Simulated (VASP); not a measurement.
Set up this calculation in VASP 6.6.1, as the native input.

* Task: single point
* Functional: PBEsol
* Potentials or basis: VASP PAW PBE potentials, release 64 (Mg, Au)
* Cutoff: 520 eV
* k mesh: 13 × 13 × 13
* Occupations: fermi-dirac, width 0.05 eV
* Spin: no spin polarisation
* Dipole correction: no
* Further INCAR settings: ALGO = Normal; EDIFF = 1e-06; NBANDS = 14

The structure of MgAu lies in POSCAR:

```
MgAu
1.0
    3.2149540601      0.0000000000      0.0000000000
    0.0000000000      3.2149540601      0.0000000000
    0.0000000000      0.0000000000      3.2149540601
Mg Au
1 1
Direct
    0.5000000000      0.5000000000      0.5000000000
    0.0000000000      0.0000000000      0.0000000000
```

The input as run:

INCAR

```
PREC = Accurate
ENCUT = 520
EDIFF = 1E-6
ISMEAR = -1
SIGMA = 0.05
LREAL = F
LASPH = T
NELM = 100
ALGO = Normal
ISIF = 2
LWAVE = F
LCHARG = T
GGA = PS
LELF = T
LVHAR = T
NBANDS = 14
```

KPOINTS

```
Automatic mesh
0
Gamma
  13 13 13
```

Potentials or basis: VASP PAW PBE potentials, release 64 (Mg, Au).

Run with:

```sh
$ cat potpaw_PBE.64/Mg/POTCAR potpaw_PBE.64/Au/POTCAR > POTCAR
$ mpirun -np 1 vasp_std > vasp.out
```

Results of the run:

- Pressure: 3.7 GPa
- Band gap on the k mesh: zero (an odd number of electrons rules out a gap without spin polarisation)

Caveat: the cell stands under pressure; the PAW data sets were made with another functional, which shifts forces and pressure a little; spin-orbit coupling is left out, which moves the levels of the heavy elements.

Wall time 9.4 s on 1 thread of Intel(R) Xeon(R) 6975P-C (Granite Rapids) (shared host), peak memory 0.16 GiB.
